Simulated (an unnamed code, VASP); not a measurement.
# Si19P18O83 (amorphous 68SiO2-32P2O5 (mol %)) in two plane-wave programs

One calculation is typed for both programs; each brings its own data sets. How far apart do they land? The cell is taken from a series of runs on this material, whose earlier steps may have relaxed, scaled, displaced or heated it; both programs get it as it stands.

Main program and level: unnamed code; plane waves, with VASP 6.6.1 beside it; PBE.

**1. The structure**

The cell holds 120 atoms: 19 Si, 18 P and 83 O. Its edges and angles: a = 12.040 Å, b = 12.040 Å, c = 12.040 Å, α = 90.0°, β = 90.0°, γ = 90.0°. As first built, before any earlier steps moved the atoms or strained the cell (in the runner's words): 120 atoms (19 Si, 18 P, 83 O) placed at random at 2.3 g/cm^3, melted at 5000 K for 10 ps at fixed volume with the Morse and Coulomb pair potential with partial charges (Pedone, Malavasi, Menziani, Cormack and Segre, J. Phys. Chem. B 110, 11780 (2006)). Quenched from 5000 K to 300 K at 50 K/ps and fixed volume, held 5 ps, then minimised at fixed cell.

**2. The unnamed code: single point, PBE**

The unnamed code runs on its default PAW (the set named soft_2) files.

A single point takes one fixed geometry, so differences don't come from the geometry; what else differs is listed under the comparison.

File input.yaml:

```yaml
crystal:
  lattice:
    - [12.0404, 0.0, 0.0]
    - [0.0, 12.0404, 0.0]
    - [0.0, 0.0, 12.0404]
  atoms:
    - { symbol: Si, position: [0.64473, 0.25755, 0.09451] }
    - { symbol: Si, position: [0.62544, 0.65256, 0.53406] }
    - { symbol: Si, position: [0.94179, 0.35933, 0.3261] }
    - { symbol: Si, position: [0.10805, 0.85582, 0.42611] }
    - { symbol: Si, position: [0.92606, 0.55716, 0.16777] }
    - { symbol: Si, position: [0.24338, 0.42713, 0.99185] }
    - { symbol: Si, position: [0.02896, 0.29361, 0.56137] }
    - { symbol: Si, position: [0.55216, 0.4546, 0.3826] }
    - { symbol: Si, position: [0.57534, 0.0422, 0.70787] }
    - { symbol: Si, position: [0.40022, 0.68786, 0.66115] }
    - { symbol: Si, position: [0.2837, 0.17473, 0.34046] }
    - { symbol: Si, position: [0.0589, 0.98699, 0.0309] }
    - { symbol: Si, position: [0.73291, 0.17785, 0.86378] }
    - { symbol: Si, position: [0.28747, 0.64717, 0.13701] }
    - { symbol: Si, position: [0.69989, 0.24993, 0.34602] }
    - { symbol: Si, position: [0.0321, 0.13825, 0.24633] }
    - { symbol: Si, position: [0.30595, 0.03372, 0.94734] }
    - { symbol: Si, position: [0.99094, 0.03758, 0.57537] }
    - { symbol: Si, position: [0.28934, 0.49741, 0.34413] }
    - { symbol: P, position: [0.80984, 0.34607, 0.68428] }
    - { symbol: P, position: [0.51998, 0.68122, 0.01965] }
    - { symbol: P, position: [0.32061, 0.10343, 0.69976] }
    - { symbol: P, position: [0.27932, 0.31302, 0.5681] }
    - { symbol: P, position: [0.72969, 0.82379, 0.3682] }
    - { symbol: P, position: [0.46562, 0.85489, 0.83766] }
    - { symbol: P, position: [0.36088, 0.93152, 0.39806] }
    - { symbol: P, position: [0.79212, 0.59883, 0.72854] }
    - { symbol: P, position: [0.3821, 0.22895, 0.10445] }
    - { symbol: P, position: [0.43543, 0.49765, 0.83856] }
    - { symbol: P, position: [0.7364, 0.04471, 0.50071] }
[... 84 atom lines left out ...]
    - { symbol: O, position: [0.67315, 0.39748, 0.10092] }
    - { symbol: O, position: [0.29609, 0.09799, 0.82509] }
    - { symbol: O, position: [0.42132, 0.46874, 0.36522] }
    - { symbol: O, position: [0.91676, 0.63527, 0.72937] }
    - { symbol: O, position: [0.9949, 0.26769, 0.24767] }
    - { symbol: O, position: [0.23912, 0.89317, 0.41864] }
kpoints:
  mp_grid: { grid: [1, 1, 1] }
hamiltonian:
  xc: pbe
scf:
  occupations: { method: fermi_dirac, width: 0.025 }
output:
  forces: true
```

On the command line:

```sh
$ dft run input.yaml --threads 4 --pin off --max-ram 8192MiB --backend cpu --events-out ev --progress --plain --runs-dir out
```

Numbers of over 12 decimals in the logs are rounded to 6 here.

The program printed:

```text
Engine: dft, x86_64-unknown-linux-gnu
Pseudopotentials: kind: paw
Pseudopotential: Si, paw, valence charge 4, recommended cutoff 420 eV (normal), Si.paw
Pseudopotential: P, paw, valence charge 5, recommended cutoff 420 eV (normal), P.paw
Pseudopotential: O, paw, valence charge 6, recommended cutoff 420 eV (normal), O.paw
Functional definition: PBE
  parameter kappa = 0.804
  parameter beta = 0.066725
  exchange = pbe_x(kappa = kappa, mu = beta*pi^2/3)
  correlation = pbe_c(beta = beta)
Crystal: 120 atoms, lattice volume = 1745.512 Å³
Basis set: ecut = 420 eV, 34049 PW (Γ), exchange–correlation on 162×162×162 points (8 copies of the dense FFT grid, shifted against one another)
Bands: 452, of which v1, the nominal top of the filled ones, is band 332 counted from 1 (331 counted from 0)
Symmetry: 1 space group operations
Space group: P1 (ITA 1), of the structure as read, at distance tolerance 1.2e-4 Å
k-points: 1
Non-local potential: Si, projectors of the file, l = 0: 2, l = 1: 2, l = 2: 2
Non-local potential: P, projectors of the file, l = 0: 2, l = 1: 2, l = 2: 2
Non-local potential: O, projectors of the file, l = 0: 2, l = 1: 2, l = 2: 1
PAW form: soft (Blöchl's): semilocal exchange-correlation on the pseudo side does not see the compensation charge
PAW one-centre angular grid: Si, 110 points (default); XC on 64 Gauss nodes
PAW one-centre angular grid: P, 110 points (default); XC on 64 Gauss nodes
PAW one-centre angular grid: O, 110 points (default); XC on 64 Gauss nodes
Initial density: superposition of atomic densities (neutral atoms: chi_scale 0, normalization atom), corrected by the library's trained network
Initial wavefunctions: pseudopotential atomic-orbital guess
Functional: x = pbe(κ = 0.804, μ = 0.219515), c = pbe(β = 0.066725)
SCF iter   1: F=—  HF=-72837.221788 eV  |F-HF|=—  |Δ(HF+E_count)|=         —  Δρ=8.66e-3  dr2=2.15e0  ethr=1.77e-3  ⟨swp⟩=7.0  Hψ=2392  notcnv=0  defer=98
preconditioner: auto → Resta (q_TF=auto, 2.322 Å⁻¹)  ε∞=2.9  [insulator: Δε(μ)=2.258 eV  Ē_g=16.497 eV  σ=0.025 eV  W_gap=1.00  n_scr=364 (ndim 8)  ℏωp=22.9 eV  f_vac=0.230  D(μ)=0.00/eV (n_scr^D=0)  ε∞_Penn≈2.9]
SCF iter   2: F=—  HF=-72836.630448 eV  |F-HF|=—  |Δ(HF+E_count)|=   5.91e-1  Δρ=4.65e-3  dr2=4.48e-1  ethr=3.23e-4  ⟨swp⟩=3.0  Hψ=791  notcnv=0  defer=114
SCF iter   3: F=—  HF=-72836.500763 eV  |F-HF|=—  |Δ(HF+E_count)|=   1.30e-1  Δρ=1.79e-3  dr2=1.60e-1  ethr=6.75e-5  ⟨swp⟩=3.0  Hψ=733  notcnv=0  defer=47
automatic band count: iteration 3 solves 385 bands in place of 452: the levels show a gap, and the empty bands left out lie too high to hold charge; the band table lists the bands solved (type scf.n_extra_bands for more)
SCF iter   4: F=—  HF=-72836.434374 eV  |F-HF|=—  |Δ(HF+E_count)|=   6.64e-2  Δρ=9.21e-4  dr2=1.57e-2  ethr=2.41e-5  ⟨swp⟩=4.0  Hψ=640  notcnv=0  defer=47
SCF iter   5: F=—  HF=-72836.432155 eV  |F-HF|=—  |Δ(HF+E_count)|=   2.22e-3  Δρ=5.06e-4  dr2=3.85e-3  ethr=2.37e-6  ⟨swp⟩=3.0  Hψ=770  notcnv=0  defer=47
SCF iter   6: F=—  HF=-72836.431687 eV  |F-HF|=—  |Δ(HF+E_count)|=   4.68e-4  Δρ=1.53e-4  dr2=3.33e-4  ethr=5.79e-7  ⟨swp⟩=3.0  Hψ=623  notcnv=0  defer=47
SCF iter   7: F=—  HF=-72836.431790 eV  |F-HF|=—  |Δ(HF+E_count)|=   1.03e-4  Δρ=6.85e-5  dr2=6.77e-5  ethr=5.02e-8  ⟨swp⟩=3.0  Hψ=679  notcnv=0  defer=47
SCF iter   8: F=—  HF=-72836.436145 eV  |F-HF|=—  |Δ(HF+E_count)|=   4.36e-3  Δρ=1.94e-5  dr2=6.13e-6  ethr=1.02e-8  ⟨swp⟩=3.0  Hψ=618  notcnv=0  defer=47
SCF iter   9: F=—  HF=-72836.436150 eV  |F-HF|=—  |Δ(HF+E_count)|=   4.78e-6  Δρ=9.64e-6  dr2=1.38e-6  ethr=9.23e-10  ⟨swp⟩=3.0  Hψ=642  notcnv=0  defer=47
SCF iter  10: F=—  HF=-72836.436150 eV  |F-HF|=—  |Δ(HF+E_count)|=   8.23e-8  Δρ=4.08e-6  dr2=2.45e-7  ethr=2.07e-10  ⟨swp⟩=3.0  Hψ=694  notcnv=0  defer=47
SCF iter  11: F=-72836.436150 eV  HF=-72836.436150 eV  |F-HF|=1.44e-8  |Δ(HF+E_count)|=   3.86e-8  Δρ=1.13e-6  dr2=2.34e-8  ethr=1.51e-11  ⟨swp⟩=6.0  Hψ=1450  notcnv=0
SCF 1 converged in 11 iterations: F = -72836.436150 eV  dr2 = 2.34e-8
  greatest PAW one-centre occupation: 0.876 electrons in one spin orbital (limit 2), on the O atom at site 59 (counted from 0), in its partial waves of l = 0
SCF converged after 11 iterations
Free energy (F): -72836.436150 eV
Harris-Foulkes:  -72836.436150 eV  (|F-HF|=1.44e-8)
Internal energy: -72836.436150 eV  (E = F + TS)
E sigma→0 (E₀):  -72836.436150 eV
Entropy (-TS):   -0.000000 eV (-0.000 meV/atom)
Fermi energy:    4.767724 eV
--- Per-component energies (eV) ---
  E_band       = -4123.219743
  E_kinetic    = 17047.387695
  E_local      = -50536.985607  (includes V_loc(G=0)·N_el)
  E_nonlocal   = 4982.765897
  E_hartree    = 18738.905013
  E_xc         = -8318.473105
  E_vxc        = -9849.646785  (∫ρ·V_xc dr)
  E_paw        = -33192.163270  (= ΣΔE_a)
  E_vpaw       = -3244.773140  (= ΣTr[D̂ρ^β])
  E_aug_tail   = 0.212704  (compensation charges beyond the density's cutoff)
  E_ewald      = -21558.085477
  E_smearing   = -0.000000  (= −TS)
  E_closure    = -0.000000  (closes the sum)
  Σ components = -72836.436150   (vs F -72836.436150, Δ=0.00e0)
--- Forces (eV/Å), atoms counted from 1 ---
  atom   1  Si    -0.80557592     1.65971077     1.84398107
  atom   2  Si     1.25787085    -0.23691656     0.11799112
  atom   3  Si    -0.47194416    -2.04688314    -0.33087561
  atom   4  Si     3.46055771     0.14617972    -0.29026802
  atom   5  Si     0.31375300    -3.18031999    -1.71911845
  atom   6  Si     0.29524044     0.78159410    -0.19849066
  atom   7  Si    -0.55826003    -0.48156648    -0.06075766
  atom   8  Si    -0.36711000     0.77304494    -1.31168737
  atom   9  Si    -1.58223639     0.50273912     0.65490015
  atom  10  Si     0.50425877    -1.30987250     1.35782190
  atom  11  Si    -1.29939509    -1.79187284     1.14037617
  atom  12  Si     0.65868581     1.63085506     0.74518014
  atom  13  Si     1.55147521    -0.86739845    -2.45589012
  atom  14  Si     0.06264934    -2.59722543     0.42596519
  atom  15  Si     1.16364309     2.23909114    -1.10813343
  atom  16  Si    -0.08634173    -0.09713845     1.92865965
  atom  17  Si     0.22748368     0.78636064    -1.95214217
  atom  18  Si    -1.06100472     1.04787858     0.98024557
  atom  19  Si     0.25368752    -0.26955392    -0.64063591
  atom  20  P     -1.44441609    -1.51492780    -3.47078612
  atom  21  P     -1.07429092     0.67453724     1.10898421
  atom  22  P     -2.23406907    -2.70806206    -2.47365512
  atom  23  P      1.06788764     1.23768823    -1.04067488
  atom  24  P      2.67130566    -1.86897652    -2.55726035
[...]
atom 113  O     -0.88776534    -1.68461428    -0.37325274
  atom 114  O     -0.62584266     0.85685354     0.11005592
  atom 115  O      0.11592599    -0.70750288    -1.34590055
  atom 116  O     -0.24128060     0.95688651     2.38218619
  atom 117  O      0.97326375     0.07236311     0.67878954
  atom 118  O     -1.84280921    -0.50967064    -1.28351926
  atom 119  O      0.52362716     1.17185212    -1.38450751
  atom 120  O     -3.94234007    -0.64812522     0.94996217
  max |Σ_I F_I| component: 3.26e-5 eV/Å
```

The job ended after 15 s (4 threads of Intel Xeon Platinum 8488C (Sapphire Rapids), shared host; peak memory 2.4 GiB).

Reading the cycles: dr2 is the Hartree energy of the density residual (eV), the measure of convergence; HF is the Harris–Foulkes estimate of the energy, which meets the free energy F at convergence.

**3. VASP: single point, PBE**

The same cell, functional, mesh and smearing now go to VASP, with its own data sets.

Lines of VASP's logs that name or quote its potential files are left out.

File INCAR:

```
SYSTEM = Si19P18O83
PREC = Accurate
ENCUT = 520
EDIFF = 1E-06
NELM = 120
ISMEAR = -1
SIGMA = 0.025
LREAL = Auto
ALGO = Normal
GGA = PE
NBANDS = 416
LORBIT = 11
LWAVE = .FALSE.
LCHARG = .FALSE.
ISIF = 2
LASPH = .TRUE.
GGA_COMPAT = .FALSE.
EFERMI = MIDGAP
NCORE = 4
```

File POSCAR:

```
Si19P18O83
1.0
   12.0404000000      0.0000000000      0.0000000000
    0.0000000000     12.0404000000      0.0000000000
    0.0000000000      0.0000000000     12.0404000000
Si P O
19 18 83
Direct
    0.6447300000      0.2575500000      0.0945100000
    0.6254400000      0.6525600000      0.5340600000
    0.9417900000      0.3593300000      0.3261000000
    0.1080500000      0.8558200000      0.4261100000
    0.9260600000      0.5571600000      0.1677700000
    0.2433800000      0.4271300000      0.9918500000
    0.0289600000      0.2936100000      0.5613700000
    0.5521600000      0.4546000000      0.3826000000
    0.5753400000      0.0422000000      0.7078700000
    0.4002200000      0.6878600000      0.6611500000
    0.2837000000      0.1747300000      0.3404600000
    0.0589000000      0.9869900000      0.0309000000
    0.7329100000      0.1778500000      0.8637800000
    0.2874700000      0.6471700000      0.1370100000
    0.6998900000      0.2499300000      0.3460200000
    0.0321000000      0.1382500000      0.2463300000
    0.3059500000      0.0337200000      0.9473400000
    0.9909400000      0.0375800000      0.5753700000
    0.2893400000      0.4974100000      0.3441300000
    0.8098400000      0.3460700000      0.6842800000
    0.5199800000      0.6812200000      0.0196500000
    0.3206100000      0.1034300000      0.6997600000
    0.2793200000      0.3130200000      0.5681000000
    0.7296900000      0.8237900000      0.3682000000
    0.4656200000      0.8548900000      0.8376600000
    0.3608800000      0.9315200000      0.3980600000
    0.7921200000      0.5988300000      0.7285400000
    0.3821000000      0.2289500000      0.1044500000
    0.4354300000      0.4976500000      0.8385600000
    0.7364000000      0.0447100000      0.5007100000
[... 84 atom lines left out ...]
    0.6731500000      0.3974800000      0.1009200000
    0.2960900000      0.0979900000      0.8250900000
    0.4213200000      0.4687400000      0.3652200000
    0.9167600000      0.6352700000      0.7293700000
    0.9949000000      0.2676900000      0.2476700000
    0.2391200000      0.8931700000      0.4186400000
```

File KPOINTS:

```
Automatic mesh
0
Gamma
1 1 1
0 0 0
```

PAW data sets: Si, P and O (PBE family, release 64).

On the command line:

```sh
$ mpirun -np 16 vasp_gam
```

The program printed:

```text
[banner, memory and clock lines left out]
running   16 mpi-ranks, on    1 nodes
[...]
LDA part: xc-table for (Slater+PW92), standard interpolation
 POSCAR, INCAR and KPOINTS ok, starting setup
[...]
entering main loop
       N       E                     dE             d eps       ncg     rms          rms(c)
DAV:   1     0.634728311178E+04    0.63473E+04   -0.39808E+05   864   0.156E+03
DAV:   2    -0.463875768421E+03   -0.68112E+04   -0.66324E+04  1016   0.385E+02
DAV:   3    -0.100210568526E+04   -0.53823E+03   -0.53491E+03   992   0.116E+02
DAV:   4    -0.101325271191E+04   -0.11147E+02   -0.11092E+02  1000   0.178E+01
[...]
DAV:  19    -0.876045559732E+03    0.35352E-05   -0.55390E-06   928   0.564E-03    0.105E-02
DAV:  20    -0.876045557758E+03    0.19741E-05   -0.63957E-06   968   0.772E-03    0.716E-03
DAV:  21    -0.876045557346E+03    0.41217E-06   -0.39200E-06   856   0.410E-03
   1 F= -.87604556E+03 E0= -.87604556E+03  d E =-.198582E-06
```

Parts of OUTCAR (step 3):

```text
  FREE ENERGIE OF THE ION-ELECTRON SYSTEM (eV)
  ---------------------------------------------------
  free  energy   TOTEN  =      -876.0455573458 eV

  energy  without entropy=     -876.0455571472  energy(sigma->0) =     -876.04555725
```

The run ends at a pressure of 0.76 GPa, with forces up to 5.8 eV/Å.

**4. Side by side**

Known differences besides the potentials themselves: the cutoff is 420 eV in the unnamed code and 520 eV in VASP (PREC = Accurate, projectors in real space). Total energies have different zeros and are not compared.

The two programs side by side:

```csv
quantity,unnamed code,VASP,difference
gap on the k mesh (eV),0.846,0.798,+0.048
```

Forces on 10 of the 120 atoms, those with the largest forces and the largest differences (eV/Å; atoms numbered as in POSCAR):

```csv
atom,"unnamed code x, y, z","VASP x, y, z"
P22,"-2.234, -2.708, -2.474","-2.137, -2.597, -2.412"
P33,"2.647, 3.792, 3.699","2.546, 3.712, 3.610"
P34,"2.122, 3.948, -3.058","2.066, 3.805, -2.977"
P35,"-3.174, -2.952, -1.900","-3.073, -2.801, -1.819"
P37,"-3.893, -1.897, -3.209","-3.791, -1.832, -3.117"
O88,"1.033, -2.989, -3.203","1.025, -2.891, -3.165"
O94,"3.117, -0.252, 0.147","2.904, -0.231, 0.154"
O97,"-2.153, -3.722, -1.017","-2.091, -3.607, -0.978"
O101,"-0.199, 2.877, 2.529","-0.147, 2.743, 2.380"
O120,"-3.942, -0.648, 0.950","-3.739, -0.577, 0.912"
```

The forces differ by 64 meV/Å r.m.s., which is 5.2 % of the r.m.s. force of 1.225 eV/Å (both taken over all components). A gap on the mesh is an upper bound, since the band edges may lie between its points.

**5. Summary of results**

```
r.m.s. force difference (single point, PBE)         : 5.2 % of the r.m.s. force
difference in gap on the k mesh (single point, PBE) : 0.048 eV
```

In words: The r.m.s. force difference is 5.2 % of the r.m.s. force (single point, PBE), beyond the 3 % picked in this series as the mark of a large difference. What causes the difference of the single point, PBE pair stays open here. Such differences can come from data sets, numerical settings and the points named under the comparisons, not from the functional's error against experiment.

[Lines on the potential files, build, host, timing and source positions are cut from VASP's logs without a mark.]

[Logs are printed without paths, hosts, clocks, repeated set-up lines and the standing remarks that a program may print on its own settings, such as how far it seeks lower states.]

[Hosts, paths, dates, database ids (printed as entryN), source tags and the programs' standing remarks are cut or masked in the printed files.]

[VASP runs that did not converge can be left out without a line of their own.]
